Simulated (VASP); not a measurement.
# Hf3Au (Pm-3m) in VASP: settings compared, part 2 of 2

VASP 6.6.1. Earlier steps stand in the parts before.

### 4 Single point, PBEsol+D3(BJ)

This run uses another cell than the first one, of 19.06 Å³/atom.

File INCAR:

```
PREC = Accurate ; ENCUT = 500
EDIFF = 1E-6 ; ISMEAR = -1
SIGMA = 0.1 ; LREAL = F
LASPH = T ; NELM = 120
ALGO = Normal ; ISIF = 2
LWAVE = F ; LCHARG = T
GGA = PS ; IVDW = 12
LELF = T ; LVHAR = T
NBANDS = 28 ; GGA_COMPAT = F
```

File KPOINTS:

```
Automatic mesh
0
Gamma
  6 6 6
```

File POSCAR:

```
Hf3Au
1.0
    4.2402143467      0.0000000000      0.0000000000
    0.0000000000      4.2402143467      0.0000000000
    0.0000000000      0.0000000000      4.2402143467
Hf Au
3 1
Direct
    0.5000000000      0.0000000000      0.0000000000
    0.0000000000      0.5000000000      0.0000000000
    0.0000000000      0.0000000000      0.5000000000
    0.5000000000      0.5000000000      0.5000000000
```

Potentials or basis: VASP PAW PBE potentials, release 64 (Hf_pv, Au).

Command:

```sh
$ cat potpaw_PBE.64/Hf_pv/POTCAR potpaw_PBE.64/Au/POTCAR > POTCAR
$ mpirun -np 1 vasp_std > vasp.out
```

OUTCAR:

```text
PREC = Accurate
   ENCUT = 500
   EDIFF = 1E-6
   ISMEAR = -1
   LREAL = F
   LASPH = T
   NELM = 120
   ISIF = 2
   GGA = PS
   IVDW = 12
 IVDW          = 12

 ion  position               nearest neighbor table
   1  0.500  0.000  0.000-   2 3.00   3 3.00   4 3.00   3 3.00   4 3.00   2 3.00   4 3.00   4 3.00
                             2 3.00   3 3.00   3 3.00   2 3.00
   2  0.000  0.500  0.000-   1 3.00   3 3.00   4 3.00   3 3.00   4 3.00   1 3.00   3 3.00   3 3.00
                             1 3.00   4 3.00   4 3.00   1 3.00
   3  0.000  0.000  0.500-   1 3.00   2 3.00   4 3.00   1 3.00   2 3.00   2 3.00   4 3.00   2 3.00
                             1 3.00   4 3.00   1 3.00   4 3.00
   4  0.500  0.500  0.500-   1 3.00   2 3.00   3 3.00   1 3.00   2 3.00   1 3.00   3 3.00   1 3.00
                             2 3.00   3 3.00   2 3.00   3 3.00

  LATTYP: Found a simple cubic cell.
 ALAT       =     4.2402143467

  Lattice vectors:

 A1 = (   4.2402143467,   0.0000000000,   0.0000000000)
 A2 = (   0.0000000000,   4.2402143467,   0.0000000000)
 A3 = (   0.0000000000,   0.0000000000,   4.2402143467)

Analysis of symmetry for initial positions (statically):
=====================================================================
 Subroutine PRICEL returns:
 Original cell was already a primitive cell.

 Routine SETGRP: Setting up the symmetry group for a
 simple cubic supercell.

 Subroutine GETGRP returns: Found 48 space group operations
 (whereof 48 operations were pure point group operations)
 out of a pool of 48 trial point group operations.

The static configuration has the point symmetry O_h .

Analysis of symmetry for dynamics (positions and initial velocities):
=====================================================================
 Subroutine PRICEL returns:
 Original cell was already a primitive cell.

 Routine SETGRP: Setting up the symmetry group for a
 simple cubic supercell.

[... 119 lines left out ...]
   EFERMI_NEDOS =   21; number of points for ismear=-14 and -15
   IALGO  =     38    algorithm
   IMIX   =      4    mixing-type and parameters
     AMIX     =   0.40;   BMIX     =  1.00
     AMIX_MAG =   1.60;   BMIX_MAG =  1.00
  volume/ion in A,a.u.               =      19.06       128.62
  Fermi-wavevector in a.u.,A,eV,Ry     =   1.331317  2.515825 24.115051  1.772406
  Thomas-Fermi vector in A             =   2.460338
   LORBIT       =      0    0 simple, 1 ext, 2 COOP (PROOUT), +10 PAW based schemes
   GGA     = PS    functional components
   LHFCALC =     F    Hartree Fock is set to
   AEXX    =    0.0000 exact exchange contribution
   IVDW    =    12    specifies the selected vdW correction
   LEPSILON=     F    determine dielectric tensor
   LRPA    =     F    only Hartree local field effects (RPA)
 non-spin polarized calculation
  energy-cutoff  :      500.00
  volume of cell :       76.24
 maximum number of plane-waves:      1956
 NGX is ok and might be reduce to    32
   NGX = 15   NGY = 15   NGZ = 15

 number of electron      40.9999993 magnetization

 Free energy of the ion-electron system (eV)
  ---------------------------------------------------
  ext. energy  EPLUGINS =         0.00000000
  ---------------------------------------------------
  free energy    TOTEN  =       -36.38876706 eV

  energy without entropy =      -36.23188592  energy(sigma->0) =      -36.31032649

 E-fermi :   6.3826     XC(G=0): -12.1900

 val. band max:        6.3551937915   @ k =   0.3333   0.3333   0.3333
 cond. band min:       6.3870038107   @ k =   0.5000   0.3333   0.3333
 fundamental gap:      0.0318100192
 Fermi energy:         6.3825730753

 k-point     1 :       0.0000    0.0000    0.0000
  band No.  band energies     occupation
      1     -24.2168      2.00000
      2     -24.2168      2.00000
      3     -24.2168      2.00000
      4     -23.6836      2.00000
      5     -23.6836      2.00000
      6     -23.6836      2.00000
[... 609 lines left out ...]
     27      10.2627      0.00000
     28      10.2627      0.00000

------------------------ aborting loop because EDIFF is reached ----------------------------------------

 Edisp (eV)   -2.37884

 E8    (eV) :    -1.7531

  FORCE on cell =-STRESS in cart. coord.  units (eV):
  Direction    XX          YY          ZZ          XY          YZ          ZX
  --------------------------------------------------------------------------------------
  -------------------------------------------------------------------------------------
  Total      -0.33792    -0.33792    -0.33792    -0.00000    -0.00000     0.00000
  in kB      -7.10168    -7.10168    -7.10168    -0.00000    -0.00000     0.00000
  external pressure =       -7.10 kB  Pullay stress =        0.00 kB

 VOLUME and BASIS-vectors are now :
 -----------------------------------------------------------------------------
  energy-cutoff  :      500.00
  volume of cell :       76.24
      direct lattice vectors                 reciprocal lattice vectors
     4.240214347  0.000000000  0.000000000     0.235837134  0.000000000  0.000000000
     0.000000000  4.240214347  0.000000000     0.000000000  0.235837134  0.000000000
     0.000000000  0.000000000  4.240214347     0.000000000  0.000000000  0.235837134

 POSITION                                       TOTAL-FORCE (eV/Angst)
 -----------------------------------------------------------------------------------
      2.12011      0.00000      0.00000         0.000000      0.000000      0.000000
      0.00000      2.12011      0.00000         0.000000      0.000000      0.000000
      0.00000      0.00000      2.12011         0.000000      0.000000      0.000000
      2.12011      2.12011      2.12011         0.000000      0.000000      0.000000
 -----------------------------------------------------------------------------------
    total drift:                                0.000000      0.000000     -0.000000

  FREE ENERGIE OF THE ION-ELECTRON SYSTEM (eV)
  ---------------------------------------------------
  free  energy   TOTEN  =       -38.7676025877 eV

  energy  without entropy=      -38.6107214493  energy(sigma->0) =      -38.68916202
```

Run time: 19 s. Hardware: 1 thread of Intel Xeon 8481C, shared host; peak memory 0.2 GiB.

Results:

| Item | Value |
| --- | --- |
| Free energy | -38.7676 eV |
| Pressure | -0.7 GPa |
| Band gap on the k mesh | zero (an odd number of electrons rules out a gap without spin polarisation) |
| Dispersion energy per atom | -0.595 eV |

Caveat: the PAW data sets were made with another functional, which shifts forces and pressure a little; spin-orbit coupling is left out, which moves the levels of the heavy elements.

### 5 Relaxation of cell and atoms, PBEsol+D3(BJ)

This run uses another cell than the first one, of 20.59 Å³/atom.

File INCAR:

```
ALGO     = Normal         # electronic algorithm
EDIFF    = 1E-7           # SCF threshold, eV
EDIFFG   = -0.01          # ionic threshold
ENCUT    = 500            # plane-wave cutoff, eV
GGA      = PS             # functional
GGA_COMPAT= F            
IBRION   = 2              # ionic algorithm
ISIF     = 3              # what is computed and relaxed
ISMEAR   = -1             # smearing method
IVDW     = 12             # dispersion correction
LASPH    = T              # aspherical terms in the spheres
LCHARG   = F              # write CHGCAR
LREAL    = F              # projectors in reciprocal space
LWAVE    = F              # write WAVECAR
NELM     = 120            # most SCF steps
NELMIN   = 4            
NSW      = 80             # ionic steps
PREC     = Accurate       # precision mode
SIGMA    = 0.1            # smearing width, eV
```

File KPOINTS:

```
k-points
0
Gamma
  6 6 6
```

File POSCAR:

```
Hf3Au
1.0
    4.3506540000      0.0000000000      0.0000000000
    0.0000000000      4.3506540000      0.0000000000
    0.0000000000      0.0000000000      4.3506540000
Hf Au
3 1
Direct
    0.5000000000      0.0000000000      0.0000000000
    0.0000000000      0.5000000000      0.0000000000
    0.0000000000      0.0000000000      0.5000000000
    0.5000000000      0.5000000000      0.5000000000
```

Command:

```sh
$ cat potpaw_PBE.64/Hf_pv/POTCAR potpaw_PBE.64/Au/POTCAR > POTCAR
$ mpirun -np 1 vasp_std > vasp.out
```

It took 72 s on 1 thread of Intel Xeon 8481C, shared host; peak memory 0.22 GiB.

The run converged. Its results:

```yaml
Free_energy: -38.7703 eV
Relaxed_volume: 18.97 Å³/atom
Relaxed_cell: a = 4.234 Å, b = 4.234 Å, c = 4.234 Å, α = 90.00°, β = 90.00°, γ = 90.00°
Space_group_after_relaxing_to_0.1_Å: Pm-3m (No. 221)
Energy_gained_by_relaxing: 55.1 meV/atom
Ionic_steps: 4
Pressure_after_relaxing: 0.0 GPa
Band_gap_on_the_k_mesh: zero (an odd number of electrons rules out a gap without spin polarisation)
Dispersion_energy_per_atom: -0.597 eV
```

Step by step:
```
step  energy change (eV)  largest force (eV/Å)  pressure (GPa)  volume (Å³)
   1              0.0000                0.0000          -10.16        82.35
   2              0.2587                0.0000           20.79        67.75
   3             -0.2203                0.0000           -0.35        76.05
   4             -0.2205                0.0000           -0.04        75.89
```

Final structure:
```yaml
crystal:
  lattice:
    - [4.23379, 0.00000, 0.00000]
    - [0.00000, 4.23379, 0.00000]
    - [0.00000, 0.00000, 4.23379]
  atoms:
    - { symbol: Hf, position: [0.50000, 0.00000, 0.00000] }
    - { symbol: Hf, position: [0.00000, 0.50000, 0.00000] }
    - { symbol: Hf, position: [0.00000, 0.00000, 0.50000] }
    - { symbol: Au, position: [0.50000, 0.50000, 0.50000] }
```

Levels at points of the mesh, in eV from the Fermi level:
| k point | band 18 | band 19 | band 20 | band 21 | band 22 | band 23 |
| --- | --- | --- | --- | --- | --- | --- |
| (0.00, 0.00, 0.00) | -0.70 | -0.70 | 0.12 | 0.12 | 2.49 | 2.49 |
| (0.50, 0.00, 0.00) | -1.05 | -0.93 | -0.93 | 1.46 | 1.46 | 1.53 |
| (0.50, 0.50, 0.00) | -1.42 | -1.25 | -0.32 | -0.32 | -0.32 | 1.82 |
| (0.50, 0.50, 0.50) | -1.64 | 0.21 | 0.21 | 0.21 | 1.20 | 1.20 |

Caveat: the PAW data sets were made with another functional, which shifts forces and pressure a little; spin-orbit coupling is left out, which moves the levels of the heavy elements.

### 6 The runs side by side

```csv
task,level,potentials or basis,cell,gap on the mesh (eV),pressure (GPa),relaxed volume (Å³/atom)
single point,LDA,"VASP PAW LDA potentials, release 64 (Hf_pv, Au)","a = 4.244 Å, 4 atoms",none,-0.1,-
relaxation of cell and atoms,LDA,"VASP PAW LDA potentials, release 64 (Hf_pv, Au)","relaxed from a = 4.351 Å, 4 atoms",none,0.0,19.11
single point,PBEsol+D3(BJ),"VASP PAW PBE potentials, release 64 (Hf_pv, Au)","a = 4.240 Å, 4 atoms",none,-0.7,-
relaxation of cell and atoms,PBEsol+D3(BJ),"VASP PAW PBE potentials, release 64 (Hf_pv, Au)","relaxed from a = 4.351 Å, 4 atoms",none,0.0,18.97
```

Alike in all rows: no spin polarisation; k mesh 6 × 6 × 6; cutoff (eV) 500; smearing fermi-dirac 0.1 eV.

Caveats: spin-orbit coupling is left out, which moves the levels of the heavy elements; the PAW data sets were made with another functional, which shifts forces and pressure a little (at least some runs).

Total energies depend on the potentials used, so only differences within one code and one set of settings carry meaning.

The gap in the log of VASP goes by the Fermi energy; the results here count the filled bands.